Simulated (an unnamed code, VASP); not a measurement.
# Si2Ni: VASP beside the unnamed code, part 2 of 2

Wanted: the spread between two codes on one cell, functional and k mesh. The cell is taken from a series of runs on this material, whose earlier steps may have relaxed, scaled, displaced or heated it; both programs get it as it stands.

VASP 6.6.1 and the unnamed code.

So far: The structure; the unnamed code: zone-centre phonons, PBEsol.

## 3. VASP: zone-centre phonons, PBEsol

Level of this step: PBEsol, no spin polarisation; plane waves and PAW (Si, Ni) (VASP).

The same cell, functional, mesh and smearing now go to VASP, with its own data sets.

Lines of VASP's logs that name or quote its potential files are left out.

Input file INCAR:

```
SYSTEM = Si2Ni
PREC = Accurate
ENCUT = 600
EDIFF = 1E-08
NELM = 120
ISMEAR = 1
SIGMA = 0.2
LREAL = .FALSE.
ALGO = Normal
GGA = PS
NBANDS = 15
LASPH = .TRUE.
LORBIT = 11
LWAVE = .FALSE.
LCHARG = .FALSE.
ISIF = 2
IBRION = 8
GGA_COMPAT = .FALSE.
KPAR = 2
```

Input file POSCAR:

```
Si2Ni
1.0
    0.0000000000      2.7217416347      2.6563031238
    2.7217416347      0.0000000000      2.6563031238
    2.7217416347      2.7217416347      0.0000000000
Si Ni
2 1
Direct
    0.2500000000      0.2500000000      0.2500000000
    0.7500000000      0.7500000000      0.7500000000
    0.0000000000      0.0000000000      0.0000000000
```

Input file KPOINTS:

```
Automatic mesh
0
Gamma
16 16 16
0 0 0
```

The projector-augmented-wave data sets are Si and Ni (PBE family, release 64).

The run is started by

```console
> mpirun -np 2 vasp_std
```

Numbers of over 12 decimals in the logs are rounded to 6 here.

The program printed:

```text
[banner, memory and clock lines left out]
running    2 mpi-ranks, on    1 nodes
 distrk:  each k-point on    1 cores,    2 groups
 distr:  one band on    1 cores,    1 groups

 POSCAR found type information on POSCAR SiNi
 POSCAR found :  2 types and       3 ions
|                                                                             |
|               ----> ADVICE to this user running VASP <----                  |
|                                                                             |
|     You enforced a specific xc type in the INCAR file but a different       |
|     [... a line on the potential file left out ...]
|     I HOPE YOU KNOW WHAT YOU ARE DOING!                                     |
|                                                                             |

 LDA part: xc-table for (Slater+PW92), standard interpolation
 POSCAR, INCAR and KPOINTS ok, starting setup
 FFT: planning ... GRIDC
 FFT: planning ... GRID_SOFT
 FFT: planning ... GRID
 WAVECAR not read
 entering main loop
       N       E                     dE             d eps       ncg     rms          rms(c)
DAV:   1     0.713768973032E+02    0.71377E+02   -0.86449E+03 10510   0.138E+03
DAV:   2    -0.171338764714E+02   -0.88511E+02   -0.81480E+02 11121   0.241E+02
DAV:   3    -0.211853115396E+02   -0.40514E+01   -0.39656E+01 13814   0.559E+01
DAV:   4    -0.212547494887E+02   -0.69438E-01   -0.68812E-01 12399   0.675E+00
DAV:   5    -0.212564854178E+02   -0.17359E-02   -0.17357E-02 14135   0.116E+00    0.172E+01
DAV:   6    -0.262857005020E+02   -0.50292E+01   -0.48129E+01 11316   0.167E+02    0.258E+01
DAV:   7    -0.191353434172E+02    0.71504E+01   -0.14405E+01 13174   0.103E+02    0.407E+00
DAV:   8    -0.190294168989E+02    0.10593E+00   -0.20351E+00 15215   0.230E+01    0.269E+00
DAV:   9    -0.189811896578E+02    0.48227E-01   -0.28743E-01 12936   0.989E+00    0.697E-01
DAV:  10    -0.189783645944E+02    0.28251E-02   -0.10705E-02 14695   0.214E+00    0.306E-01
DAV:  11    -0.189781806872E+02    0.18391E-03   -0.11262E-03 16421   0.359E-01    0.584E-02
DAV:  12    -0.189781999446E+02   -0.19257E-04   -0.42394E-05 12803   0.747E-02    0.260E-02
DAV:  13    -0.189781942544E+02    0.56902E-05   -0.18202E-05 13857   0.108E-01    0.596E-03
DAV:  14    -0.189781942040E+02    0.50457E-07   -0.15433E-06 12073   0.114E-02    0.309E-03
DAV:  15    -0.189781942084E+02   -0.44706E-08   -0.22880E-07 14716   0.110E-02    0.451E-04
DAV:  16    -0.189781942556E+02   -0.47128E-07   -0.33545E-08 10728   0.131E-03    0.237E-04
DAV:  17    -0.189781942585E+02   -0.29349E-08   -0.31542E-10  6915   0.203E-04
   1 F= -.18978194E+02 E0= -.18978107E+02  d E =-.261102E-03
 Linear response reoptimize wavefunctions to high precision
DAV:   1    -0.189781942608E+02   -0.22810E-08   -0.10767E-10  7300   0.191E-04
DAV:   2    -0.189781942608E+02   -0.18645E-10   -0.66412E-11  6180   0.853E-05
 Linear response DOF=           4
 Linear response progress:
  Degree of freedom:   1/  4
       N       E                     dE             d eps       ncg     rms          rms(c)
RMM:   1    -0.201549556982E-01   -0.20155E-01    0.28145E-02 82832   0.121E+00
RMM:   2    -0.175507605571E-01    0.26042E-02   -0.12251E-03 49081   0.529E-01    0.903E-02
RMM:   3    -0.177046352158E-01   -0.15387E-03   -0.42816E-04 55520   0.148E-01    0.496E-02
RMM:   4    -0.178489483947E-01   -0.14431E-03   -0.57049E-05 52373   0.567E-02    0.786E-03
RMM:   5    -0.178381887823E-01    0.10760E-04   -0.38154E-06 57374   0.149E-02    0.472E-03
RMM:   6    -0.178239820368E-01    0.14207E-04   -0.59563E-07 58023   0.556E-03    0.802E-04
RMM:   7    -0.178267846564E-01   -0.28026E-05   -0.22091E-08 53377   0.240E-03    0.726E-04
RMM:   8    -0.178284293471E-01   -0.16447E-05    0.53433E-09 53520   0.125E-03    0.357E-04
RMM:   9    -0.178271952071E-01    0.12341E-05   -0.20151E-09 57578   0.425E-04    0.447E-05
RMM:  10    -0.178271802562E-01    0.14951E-07    0.17316E-09 60019   0.112E-04    0.146E-05
RMM:  11    -0.178271466529E-01    0.33603E-07    0.83832E-10 59908   0.334E-05    0.652E-06
RMM:  12    -0.178271464417E-01    0.21116E-09    0.48734E-10 60249   0.116E-05    0.191E-06
 first order change of Fermi-energy  -0.23703E-04
 force on displaced ion       1 direction 1 :  -7.711   0.000  -0.000
 Linear response progress:
  Degree of freedom:   2/  4
       N       E                     dE             d eps       ncg     rms          rms(c)
RMM:   1    -0.199760517424E-01   -0.19976E-01    0.34072E-02 46664   0.120E+00
RMM:   2    -0.176495955035E-01    0.23265E-02   -0.11973E-03 27680   0.520E-01    0.943E-02
RMM:   3    -0.178029779193E-01   -0.15338E-03   -0.42323E-04 31148   0.146E-01    0.511E-02
RMM:   4    -0.179527030425E-01   -0.14973E-03   -0.60376E-05 29783   0.563E-02    0.829E-03
RMM:   5    -0.179418701414E-01    0.10833E-04   -0.38194E-06 32316   0.148E-02    0.473E-03
RMM:   6    -0.179311266935E-01    0.10743E-04   -0.68654E-07 29873   0.736E-03    0.249E-03
RMM:   7    -0.179315799388E-01   -0.45325E-06   -0.49164E-08 27908   0.475E-03    0.592E-04
RMM:   8    -0.179341677342E-01   -0.25878E-05   -0.31044E-08 32742   0.119E-03    0.356E-04
RMM:   9    -0.179335698956E-01    0.59784E-06   -0.23691E-09 33055   0.393E-04    0.839E-05
RMM:  10    -0.179334196306E-01    0.15026E-06    0.14533E-09 33798   0.142E-04    0.318E-05
RMM:  11    -0.179333361203E-01    0.83510E-07   -0.42764E-10 31055   0.644E-05    0.644E-06
RMM:  12    -0.179333415965E-01   -0.54762E-08    0.13440E-10 34150   0.200E-05    0.248E-06
 first order change of Fermi-energy  -0.44337E-04
 force on displaced ion       1 direction 3 :   0.000   0.000  -8.608
 Linear response progress:
  Degree of freedom:   3/  4
       N       E                     dE             d eps       ncg     rms          rms(c)
RMM:   1    -0.192161636871E+00   -0.19216E+00   -0.11191E-01 29223   0.255E+00
RMM:   2    -0.188045840649E+00    0.41158E-02   -0.24521E-03 26489   0.617E-01    0.203E-01
RMM:   3    -0.187870636845E+00    0.17520E-03   -0.32885E-04 29458   0.137E-01    0.120E-01
RMM:   4    -0.188466991898E+00   -0.59636E-03   -0.37380E-04 31045   0.135E-01    0.763E-03
RMM:   5    -0.188425929520E+00    0.41062E-04   -0.64307E-06 31944   0.251E-02    0.434E-03
RMM:   6    -0.188412412581E+00    0.13517E-04   -0.58971E-07 32320   0.583E-03    0.118E-03
RMM:   7    -0.188406440342E+00    0.59722E-05   -0.46110E-08 29435   0.240E-03    0.730E-04
RMM:   8    -0.188401607480E+00    0.48329E-05   -0.89566E-09 29843   0.118E-03    0.234E-04
RMM:   9    -0.188399547874E+00    0.20596E-05   -0.13272E-09 32888   0.384E-04    0.344E-05
RMM:  10    -0.188399326394E+00    0.22148E-06   -0.92326E-10 33738   0.828E-05    0.143E-05
RMM:  11    -0.188399252523E+00    0.73871E-07    0.21375E-11 33748   0.264E-05    0.388E-06
RMM:  12    -0.188399218788E+00    0.33735E-07   -0.21292E-10 33746   0.828E-06    0.125E-06
RMM:  13    -0.188399225203E+00   -0.64156E-08   -0.10865E-10 32364   0.419E-06    0.361E-07
 first order change of Fermi-energy  -0.10683E-04
 force on displaced ion       3 direction 1 : -10.078   0.000   0.000
 Linear response progress:
  Degree of freedom:   4/  4
       N       E                     dE             d eps       ncg     rms          rms(c)
RMM:   1    -0.191648996663E+00   -0.19165E+00   -0.11018E-01 16495   0.254E+00
RMM:   2    -0.187887518705E+00    0.37615E-02   -0.23881E-03 14877   0.610E-01    0.202E-01
RMM:   3    -0.187719701772E+00    0.16782E-03   -0.32265E-04 16522   0.136E-01    0.119E-01
RMM:   4    -0.188334268387E+00   -0.61457E-03   -0.37147E-04 17356   0.135E-01    0.762E-03
RMM:   5    -0.188292790416E+00    0.41478E-04   -0.65902E-06 17914   0.258E-02    0.558E-03
RMM:   6    -0.188285802345E+00    0.69881E-05   -0.69412E-07 15773   0.961E-03    0.369E-03
RMM:   7    -0.188268462075E+00    0.17340E-04   -0.29434E-07 18062   0.488E-03    0.579E-04
RMM:   8    -0.188264102172E+00    0.43599E-05   -0.12125E-08 18487   0.100E-03    0.260E-04
RMM:   9    -0.188261312578E+00    0.27896E-05   -0.70663E-10 17713   0.276E-04    0.381E-05
RMM:  10    -0.188260967388E+00    0.34519E-06   -0.38834E-10 18987   0.761E-05    0.115E-05
RMM:  11    -0.188260934216E+00    0.33172E-07   -0.20465E-10 18639   0.290E-05    0.419E-06
RMM:  12    -0.188260899897E+00    0.34319E-07   -0.25893E-10 18778   0.986E-06    0.128E-06
RMM:  13    -0.188260901601E+00   -0.17033E-08    0.15903E-10 18394   0.445E-06    0.378E-07
 first order change of Fermi-energy  -0.61998E-03
 force on displaced ion       3 direction 3 :   0.000   0.000  -9.856
 Linear response finished
```

OUTCAR, selected parts (step 3):

```text
ion  position               nearest neighbor table
   1  0.250  0.250  0.250-   3 2.34   3 2.34   3 2.34   3 2.34   2 2.66   2 2.66   2 2.72   2 2.72
                             2 2.72   2 2.72
   2  0.750  0.750  0.750-   3 2.34   3 2.34   3 2.34   3 2.34   1 2.66   1 2.66   1 2.72   1 2.72
                             1 2.72   1 2.72
   3  0.000  0.000  0.000-   2 2.34   2 2.34   2 2.34   1 2.34   2 2.34   1 2.34   1 2.34   1 2.34

  LATTYP: Found a body centered tetragonal cell.
 ALAT       =     3.8491239331
 C/A-ratio  =     1.3802117936

 Subroutine GETGRP returns: Found 16 space group operations
 (whereof 16 operations were pure point group operations)

The static configuration has the point symmetry D_4h.

 Found    349 irreducible k-points:

   k-points           NKPTS =    349   k-points in BZ     NKDIM =    349   number of bands    NBANDS=     15

   dimension x,y,z NGX =    30 NGY =   30 NGZ =   32
   dimension x,y,z NGXF=    60 NGYF=   60 NGZF=   64

   ENCUT  =  600.0 eV  44.10 Ry    6.64 a.u.   7.60  7.60  7.69*2*pi/ulx,y,z

   NELECT =      18.0000    total number of electrons

 k-points in reciprocal lattice and weights: Automatic mesh
   0.00000000  0.00000000  0.00000000       0.000
   0.06250000  0.00000000  0.00000000       0.002
   0.12500000  0.00000000  0.00000000       0.002
   0.18750000  0.00000000  0.00000000       0.002
   0.25000000  0.00000000  0.00000000       0.002
   0.31250000 -0.00000000  0.00000000       0.002
   0.37500000  0.00000000  0.00000000       0.002
   0.43750000  0.00000000  0.00000000       0.002
   0.50000000  0.00000000  0.00000000       0.001
[...]
-0.31250000  0.18750000  0.50000000       0.001
  -0.25000000  0.25000000  0.50000000       0.000

 average (electrostatic) potential at core
       1 -79.5931       2 -79.5931       3 -82.0925

  Total       -0.2844417     -0.2844417      0.0290255      0.0000000     -0.0000000      0.0000000
  in kB      -11.5798383    -11.5798383      1.1816517      0.0000000     -0.0000000      0.0000000
  external PRESSURE =      -7.3260083 kB  Pullay stress =       0.0000000 kB

  energy-cutoff  :      600.00
  volume of cell :       39.36
      direct lattice vectors                 reciprocal lattice vectors
     0.000000000  2.721741635  2.656303124    -0.183705901  0.183705901  0.188231530
     2.721741635  0.000000000  2.656303124     0.183705901 -0.183705901  0.188231530
     2.721741635  2.721741635  0.000000000     0.183705901  0.183705901 -0.188231530

 POSITION                                       TOTAL-FORCE (eV/Angst)
 -----------------------------------------------------------------------------------
      1.36087      1.36087      1.32815        -0.000000     -0.000000     -0.000000
      4.08261      4.08261      3.98445         0.000000      0.000000      0.000000
      0.00000      0.00000      0.00000         0.000000      0.000000     -0.000000
 -----------------------------------------------------------------------------------
    total drift:                                0.000000     -0.000000     -0.000000

 Eigenvectors and eigenvalues of the dynamical matrix
 ----------------------------------------------------

   1 f  =   10.342591 THz    64.984413 2PiTHz  344.991688 cm-1    42.773499 meV
             X         Y         Z           dx          dy          dz
      1.360871  1.360871  1.328152     0.000000    0.000000   -0.707107
      4.082612  4.082612  3.984455     0.000000   -0.000000    0.707107
      0.000000  0.000000  0.000000    -0.000000    0.000000    0.000000

   2 f  =    9.506046 THz    59.728249 2PiTHz  317.087567 cm-1    39.313830 meV
             X         Y         Z           dx          dy          dz
      1.360871  1.360871  1.328152     0.179975    0.683819   -0.000000
      4.082612  4.082612  3.984455    -0.179975   -0.683819    0.000000
      0.000000  0.000000  0.000000     0.000000   -0.000000    0.000000

   3 f  =    9.506046 THz    59.728249 2PiTHz  317.087567 cm-1    39.313830 meV
             X         Y         Z           dx          dy          dz
      1.360871  1.360871  1.328152     0.683819   -0.179975    0.000000
      4.082612  4.082612  3.984455    -0.683819    0.179975   -0.000000
      0.000000  0.000000  0.000000     0.000000   -0.000000    0.000000

   4 f  =    9.262994 THz    58.201107 2PiTHz  308.980217 cm-1    38.308647 meV
             X         Y         Z           dx          dy          dz
      1.360871  1.360871  1.328152     0.505406    0.000000    0.000000
      4.082612  4.082612  3.984455     0.505406   -0.000000   -0.000000
      0.000000  0.000000  0.000000    -0.699378   -0.000000    0.000000

   5 f  =    9.262994 THz    58.201107 2PiTHz  308.980217 cm-1    38.308647 meV
             X         Y         Z           dx          dy          dz
      1.360871  1.360871  1.328152    -0.000000    0.505406    0.000000
      4.082612  4.082612  3.984455    -0.000000    0.505406    0.000000
      0.000000  0.000000  0.000000     0.000000   -0.699378    0.000000

   6 f  =    9.159023 THz    57.547837 2PiTHz  305.512111 cm-1    37.878657 meV
             X         Y         Z           dx          dy          dz
      1.360871  1.360871  1.328152     0.000000    0.000000    0.505352
      4.082612  4.082612  3.984455     0.000000    0.000000    0.505352
      0.000000  0.000000  0.000000     0.000000    0.000000   -0.699455

   7 f/i=    0.000925 THz     0.005813 2PiTHz    0.030860 cm-1     0.003826 meV
             X         Y         Z           dx          dy          dz
      1.360871  1.360871  1.328152    -0.034223    0.493350   -0.000000
      4.082612  4.082612  3.984455    -0.034223    0.493350   -0.000000
      0.000000  0.000000  0.000000    -0.049462    0.713038    0.000000

   8 f/i=    0.000925 THz     0.005813 2PiTHz    0.030860 cm-1     0.003826 meV
             X         Y         Z           dx          dy          dz
      1.360871  1.360871  1.328152     0.493350    0.034223   -0.000000
      4.082612  4.082612  3.984455     0.493350    0.034223    0.000000
      0.000000  0.000000  0.000000     0.713038    0.049462    0.000000

   9 f/i=    0.001902 THz     0.011952 2PiTHz    0.063449 cm-1     0.007867 meV
             X         Y         Z           dx          dy          dz
      1.360871  1.360871  1.328152     0.000000    0.000000   -0.494590
      4.082612  4.082612  3.984455     0.000000    0.000000   -0.494590
      0.000000  0.000000  0.000000     0.000000    0.000000   -0.714676

 ELASTIC MODULI CONTR FROM IONIC RELAXATION (kBar)
 Direction    XX          YY          ZZ          XY          YZ          ZX
 --------------------------------------------------------------------------------
 XX           0.0000      0.0000      0.0000      0.0000      0.0000      0.0000
 YY           0.0000      0.0000      0.0000      0.0000      0.0000      0.0000
 ZZ           0.0000      0.0000      0.0000      0.0000      0.0000      0.0000
 XY           0.0000      0.0000      0.0000   -372.8613     -0.0000      0.0000
 YZ           0.0000      0.0000      0.0000     -0.0000   -373.5900     -0.0000
 ZX           0.0000      0.0000      0.0000      0.0000     -0.0000   -368.3978
 --------------------------------------------------------------------------------
```

This run has no spin polarisation, so a moment on Ni, if there is one, isn't seen. Energies printed during the response cycles are not total energies of the cell.

## 4. Comparison

Known differences besides the potentials themselves: the data sets hold 26 valence electrons in the unnamed code (on its PAW soft_1 files) and 18 in VASP; the cutoff is 420 eV in the unnamed code and 600 eV in VASP; the unnamed code makes its cores anew for this functional, VASP keeps those of its PBE data sets. Total energies have different zeros and are not compared.

Both answers:

| quantity | unnamed code | VASP | difference |
| --- | --- | --- | --- |
| optical mode 1 (cm⁻¹) | 304.8 | 305.5 | -0.22 % |
| optical mode 2 to 3 (cm⁻¹) | 308.1 | 309.0 | -0.29 % |
| optical mode 4 to 5 (cm⁻¹) | 317.6 | 317.1 | +0.16 % |
| optical mode 6 (cm⁻¹) | 345.8 | 345.0 | +0.23 % |

Modes are paired by rising frequency, not by their patterns, so a pair may set unlike modes beside each other; they are those without the splitting of longitudinal modes.

## 5. Results

| Item | Value |
| --- | --- |
| r.m.s. difference of the optical zone-centre modes, each program's sorted by frequency (zone-centre phonons, PBEsol) | 0.74 cm⁻¹ |

**Reading.** The r.m.s. difference of the optical zone-centre modes, each program's sorted by frequency is 0.74 cm⁻¹ (zone-centre phonons, PBEsol). The data sets hold unlike numbers of valence electrons (26 in the unnamed code and 18 in VASP), so part of the differences may come from the potentials. How closely two codes agree says nothing of how well the functional describes the real material.

[Lines on the potential files, build, host, timing and source positions are cut from VASP's logs without a mark.]

[Logs are printed without paths, hosts, clocks, repeated set-up lines and the standing remarks that a program may print on its own settings, such as how far it seeks lower states.]

[Hosts, paths, dates, database ids (printed as entryN), source tags and the programs' standing remarks are cut or masked in the printed files.]

[VASP runs that did not converge can be left out without a line of their own.]
